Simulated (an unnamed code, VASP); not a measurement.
# Cross-check of ZrO2 between VASP and the unnamed code, part 2 of 2

Wanted: the spread between two codes on one cell, functional and k mesh. The cell is taken from a series of runs on this material, whose earlier steps may have relaxed, scaled, displaced or heated it; both programs get it as it stands.

VASP 6.6.1 and the unnamed code.

So far: Set-up; VASP: relaxation of cell and atoms, PBEsol.

### Step 3. The unnamed code: relaxation of cell and atoms, PBEsol

Level of this step: the unnamed code beside VASP: Kohn-Sham DFT, plane waves, PBEsol (unnamed code).

The unnamed code runs on its PAW soft_1 files.

The same cell, functional and mesh now go to the unnamed code.

Contents of input.yaml:

```yaml
crystal:
  lattice:
    - [7.6455231533, 0.0, 0.0]
    - [0.0, 3.4249114071, 0.0]
    - [0.0, 0.0, 5.3940367368]
  atoms:
    - { symbol: Zr, position: [0.8301023648, 0.25, 0.1432797525] }
    - { symbol: Zr, position: [0.3301023648, 0.25, 0.3567202475] }
    - { symbol: Zr, position: [0.6698976352, 0.75, 0.6432797525] }
    - { symbol: Zr, position: [0.1698976352, 0.75, 0.8567202475] }
    - { symbol: O, position: [0.1099456552, 0.25, 0.1088551961] }
    - { symbol: O, position: [0.3572212805, 0.75, 0.1305411944] }
    - { symbol: O, position: [0.8572212805, 0.75, 0.3694588056] }
    - { symbol: O, position: [0.6099456552, 0.25, 0.3911448039] }
    - { symbol: O, position: [0.3900543448, 0.75, 0.6088551961] }
    - { symbol: O, position: [0.1427787195, 0.25, 0.6305411944] }
    - { symbol: O, position: [0.6427787195, 0.25, 0.8694588056] }
    - { symbol: O, position: [0.8900543448, 0.75, 0.8911448039] }
kpoints:
  mp_grid: { grid: [4, 6, 4] }
hamiltonian:
  xc: pbesol
  pseudopotentials: { kind: paw, paw: { folder: soft_1 }, xc_functional: pbe }
scf:
  occupations: { method: fixed }
output:
  forces: true
  stress: true
  eigenvalues: true
basis:
  ecutwfc: 600.0
relax:
  adjacent_minimum: "off"
  f_tol: 0.001
  max_steps: 60
  cell: { stress_tol: 0.01 }
```

Command:

```console
$ dft run input.yaml --threads 4 --pin off --max-ram 16384MiB --backend cpu --events-out ev --progress --plain --runs-dir out
```

Numbers of over 12 decimals in the logs are rounded to 6 here.

The program printed:

```text
Engine: dft, aarch64-unknown-linux-gnu
Pseudopotentials: kind: paw
Pseudopotential: Zr, paw, valence charge 12, recommended cutoff 420 eV (normal), soft_1/Zr.paw
Pseudopotential: O, paw, valence charge 6, recommended cutoff 420 eV (normal), soft_1/O.paw
Functional definition: PBEsol
  exchange = pbesol_x
  correlation = pbesol_c
Crystal: 12 atoms, lattice volume = 141.244 Å³
Basis set: ecut = 600 eV, 4739 PW (Γ), exchange–correlation on 128×60×90 points (8 copies of the dense FFT grid, shifted against one another)
Bands: 60, of which v1, the nominal top of the filled ones, is band 48 counted from 1 (47 counted from 0)
Symmetry: 8 space group operations
Space group: Pnma (ITA 62), of the structure as read, at distance tolerance 5.2e-5 Å
k-points: 36 of 96
Non-local potential: Zr, projectors of the file, l = 0: 3, l = 1: 2, l = 2: 2, l = 3: 1
Non-local potential: O, projectors of the file, l = 0: 2, l = 1: 2, l = 2: 1
PAW form: soft (Blöchl's): semilocal exchange-correlation on the pseudo side does not see the compensation charge
PAW frozen core: Zr, regenerated for the run's functional, and the local potential with it (the file was generated under x = pbe(κ = 0.804, μ = 0.219515), c = pbe(β = 0.066725))
PAW frozen core: O, regenerated for the run's functional, and the local potential with it (the file was generated under x = pbe(κ = 0.804, μ = 0.219515), c = pbe(β = 0.066725))
PAW one-centre angular grid: Zr, 590 points (default); XC on 64 Gauss nodes
PAW one-centre angular grid: O, 110 points (default); XC on 64 Gauss nodes
Initial density: superposition of atomic densities (chi_scale 0.1, normalization cell, long waves kept (reshape's long-wave potential 0.01 eV rms))
Initial wavefunctions: pseudopotential atomic-orbital guess
Functional: x = pbesol(κ = 0.804, μ = 0.123457), c = pbesol(β = 0.046)
SCF iter   1: F=—  HF=-21023.625735 eV  |F-HF|=—  |Δ(HF+E_count)|=         —  Δρ=5.22e-2  dr2=3.94e0  ethr=3.10e-3  ⟨swp⟩=4.5  Hψ=7416  notcnv=0  defer=303
preconditioner: auto → Resta (q_TF=auto, 2.558 Å⁻¹)  ε∞=4.0  [insulator: Δε(μ)=4.015 eV  Ē_g=16.836 eV  n_scr=44 (ndim 8)  ℏωp=29.3 eV  f_vac=0.000  ε∞_Penn≈4.0]
SCF iter   2: F=—  HF=-21023.185617 eV  |F-HF|=—  |Δ(HF+E_count)|=   4.40e-1  Δρ=3.07e-2  dr2=1.35e0  ethr=3.10e-3  ⟨swp⟩=2.8  Hψ=3314  notcnv=0  defer=340
SCF iter   3: F=—  HF=-21023.007481 eV  |F-HF|=—  |Δ(HF+E_count)|=   1.78e-1  Δρ=1.13e-2  dr2=1.90e-1  ethr=1.40e-3  ⟨swp⟩=2.7  Hψ=3037  notcnv=0  defer=328
SCF iter   4: F=—  HF=-21022.978660 eV  |F-HF|=—  |Δ(HF+E_count)|=   2.88e-2  Δρ=3.79e-3  dr2=1.49e-2  ethr=1.98e-4  ⟨swp⟩=2.0  Hψ=3238  notcnv=0  defer=350
SCF iter   5: F=—  HF=-21022.985932 eV  |F-HF|=—  |Δ(HF+E_count)|=   7.27e-3  Δρ=5.41e-4  dr2=5.00e-4  ethr=1.55e-5  ⟨swp⟩=2.1  Hψ=2951  notcnv=0  defer=354
SCF iter   6: F=—  HF=-21022.986561 eV  |F-HF|=—  |Δ(HF+E_count)|=   6.29e-4  Δρ=2.03e-4  dr2=4.84e-5  ethr=5.20e-7  ⟨swp⟩=2.7  Hψ=3593  notcnv=0  defer=354
SCF iter   7: F=—  HF=-21022.986857 eV  |F-HF|=—  |Δ(HF+E_count)|=   2.96e-4  Δρ=2.12e-4  dr2=5.07e-5  ethr=5.04e-8  ⟨swp⟩=2.0  Hψ=3340  notcnv=0  defer=214
SCF iter   8: F=—  HF=-21022.986848 eV  |F-HF|=—  |Δ(HF+E_count)|=   8.33e-6  Δρ=2.29e-5  dr2=5.79e-7  ethr=5.04e-8  ⟨swp⟩=2.0  Hψ=3016  notcnv=0  defer=214
SCF iter   9: F=-21022.986849 eV  HF=-21022.986849 eV  |F-HF|=1.78e-8  |Δ(HF+E_count)|=   4.88e-7  Δρ=3.50e-6  dr2=1.24e-8  ethr=1.04e-10  ⟨swp⟩=15.6  Hψ=11553  notcnv=0
SCF 1 converged in 9 iterations: F = -21022.986849 eV  dr2 = 1.24e-8
  greatest PAW one-centre occupation: 0.996 electrons in one spin orbital (limit 2), on the Zr atom at site 3 (counted from 0), in its partial waves of l = 0
relax step   1: F+E_penalty+E_count = -21022.98684887 eV  Δ(F+E_penalty+E_count) = +0.000e0 eV  max|allowed force component| = 4.117e-3 eV/Å  Δτ_max = 0.0000 Å  P = -0.000 GPa  Ω = 141.244 Å³  (9 SCF iters, dr2 threshold 1.00e-7 eV, accepted)
[...]
relax step   3: F+E_penalty+E_count = -21022.98685238 eV  Δ(F+E_penalty+E_count) = -1.442e-6 eV  max|allowed force component| = 8.650e-4 eV/Å  Δτ_max = 0.0002 Å  P = +0.000 GPa  Ω = 141.245 Å³  energy of the carried Pulay correction = -1.020e-7 eV  (4 SCF iters, dr2 threshold 5.31e-10 eV, accepted)
[...]
relax step   4: F+E_penalty+E_count = -21022.98685189 eV  Δ(F+E_penalty+E_count) = +4.893e-7 eV  max|allowed force component| = 8.611e-4 eV/Å  Δτ_max = 0.0000 Å  P = +0.000 GPa  Ω = 141.245 Å³  stress off target by 2.87e-3 GPa  SCF on the basis re-selected at this cell (its energy is not comparable with the rows above)  (5 SCF iters)
basis re-selected at this cell: Δ(F+E_penalty+E_count) = +4.893e-7 eV, ΔP = +0.000 GPa vs the last step (what re-selecting the basis moved, of the pressure what is left beyond the Pulay correction that the steps carried, after the strain that the cell walked since its last selection, with what the two solves' SCF thresholds leave and, on support functions, any second-order correction that the steps lacked; it is no m [...]
SCF converged after 5 iterations
Free energy (F): -21022.986852 eV
Harris-Foulkes:  -21022.986852 eV  (|F-HF|=3.64e-12)
Internal energy: -21022.986852 eV  (E = F + TS)
E sigma→0 (E₀):  -21022.986852 eV
Fermi energy:    10.032383 eV
--- Per-component energies (eV) ---
  E_band       = -385.143301
  E_kinetic    = 2618.771674
  E_local      = -5124.037340  (includes V_loc(G=0)·N_el)
  E_nonlocal   = 715.855380
  E_hartree    = 1796.974580
  E_xc         = -1187.587022
  E_vxc        = -1464.957196  (∫ρ·V_xc dr)
  E_paw        = -12892.383155  (= ΣΔE_a)
  E_vpaw       = -724.726474  (= ΣTr[D̂ρ^β])
  E_aug_tail   = 0.001515  (compensation charges beyond the density's cutoff)
  E_ewald      = -6951.527672
  E_core_change = 0.945187  (= ΣΔE_core)
  E_smearing   = -0.000000  (= −TS)
  E_closure    = 0.000000  (closes the sum)
  Σ components = -21022.986852   (vs F -21022.986852, Δ=0.00e0)
--- Forces (eV/Å), atoms counted from 1 ---
  atom   1  Zr     0.00062900    -0.00000000    -0.00082935
  atom   2  Zr     0.00062900    -0.00000000     0.00082935
  atom   3  Zr    -0.00062900     0.00000000    -0.00082935
  atom   4  Zr    -0.00062900     0.00000000     0.00082935
  atom   5  O     -0.00086111    -0.00000000    -0.00058843
  atom   6  O     -0.00014260     0.00000000    -0.00041245
  atom   7  O     -0.00014260     0.00000000     0.00041245
  atom   8  O     -0.00086111    -0.00000000     0.00058843
  atom   9  O      0.00086111     0.00000000    -0.00058843
  atom  10  O      0.00014260     0.00000000    -0.00041245
  atom  11  O      0.00014260     0.00000000     0.00041245
  atom  12  O      0.00086111     0.00000000     0.00058843
  max |Σ_I F_I| component: 2.17e-19 eV/Å
--- Stress (GPa, compression-positive) ---
        0.001631      -0.000000      -0.000000
        0.000000      -0.002870       0.000000
       -0.000000       0.000000       0.002553
  P = ⅓ Tr σ = 0.0004 GPa (0.004 kbar)
--- Band table (eV; the first three rows and the last of 36) ---
  k-point 0: bands = [... 44 lower, 9.4785, 9.5043, 9.5276, 9.8026, 14.2112, 14.6378, 14.6997, 14.9172, ... 8 higher]
  k-point 1: bands = [... 44 lower, 9.5329, 9.5372, 9.5983, 9.6342, 14.4909, 14.6003, 14.6207, 15.0520, ... 8 higher]
  k-point 2: bands = [... 44 lower, 9.5491, 9.5491, 9.6243, 9.6243, 14.5701, 14.5701, 15.0497, 15.0497, ... 8 higher]
  k-point 35: bands = [... 44 lower, 9.6430, 9.6430, 9.6430, 9.6430, 14.7787, 14.7787, 14.7787, 14.7787, ... 8 higher]
--- Relaxed structure (3 steps of the walk, 3 accepted, 1 SCFs on fresh bases) ---
  F+E_penalty+E_count = -21022.98685189 eV   max|allowed force component| = 8.611e-4 eV/Å   (the final SCF, on the basis selected at the relaxed cell)
  cell:  # Å, volume = 141.2454 Å³
    - [7.645320, 0, 0]
    - [0, 3.424952, 0]
    - [0, 0, 5.394163]
  atoms:
    - { symbol: Zr, position: [0.830116, 0.250000, 0.143216] }
    - { symbol: Zr, position: [0.330116, 0.250000, 0.356784] }
    - { symbol: Zr, position: [0.669884, 0.75, 0.643216] }
    - { symbol: Zr, position: [0.169884, 0.75, 0.856784] }
    - { symbol: O, position: [0.109951, 0.250000, 0.108866] }
    - { symbol: O, position: [0.357227, 0.75, 0.130599] }
    - { symbol: O, position: [0.857227, 0.75, 0.369401] }
    - { symbol: O, position: [0.609951, 0.250000, 0.391134] }
    - { symbol: O, position: [0.390049, 0.75, 0.608866] }
    - { symbol: O, position: [0.142773, 0.250000, 0.630599] }
    - { symbol: O, position: [0.642773, 0.250000, 0.869401] }
    - { symbol: O, position: [0.890049, 0.75, 0.891134] }
```

Run time: 41 s. Hardware: 4 threads of Arm Neoverse V1, shared host; peak memory 0.85 GiB.

The column dr2 measures how far the density is from self-consistency, as an energy; F and HF (Harris–Foulkes) agree once it is small.

### Step 4. Side by side

Known differences besides the potentials themselves: fixed occupations in the unnamed code, narrow Gaussian smearing in VASP; the unnamed code makes its cores anew for this functional, VASP keeps those of its PBE data sets; the unnamed code adds a Pulay correction to the stress that steers its cell, VASP none. Total energies have different zeros and are not compared.

Both answers:

| quantity | unnamed code | VASP | difference |
| --- | --- | --- | --- |
| volume (Å³) | 141.25 | 141.37 | -0.09 % |
| edge a after relaxation, in the typed setting (Å) | 7.645 | 7.644 | +0.02 % |
| edge b after relaxation, in the typed setting (Å) | 3.425 | 3.427 | -0.06 % |
| edge c after relaxation, in the typed setting (Å) | 5.394 | 5.397 | -0.05 % |

### Step 5. Outcome

| Property | Result |
| --- | --- |
| difference in volume (relaxation of cell and atoms, PBEsol) | -0.091 % |

What this shows: The difference in volume is -0.091 % (relaxation of cell and atoms, PBEsol), within the 1.2 % picked in this series as the mark of a large difference, as far as the stopping tolerances let one tell. 1 further pair of this series is not shown here. Such differences can come from data sets, numerical settings and the points named under the comparisons, not from the functional's error against experiment.

[Lines on the potential files, build, host, timing and source positions are cut from VASP's logs without a mark.]

[Logs are printed without paths, hosts, clocks, repeated set-up lines and the standing remarks that a program may print on its own settings, such as how far it seeks lower states.]

[Hosts, paths, dates, database ids (printed as entryN), source tags and the programs' standing remarks are cut or masked in the printed files.]

[VASP runs that did not converge can be left out without a line of their own.]
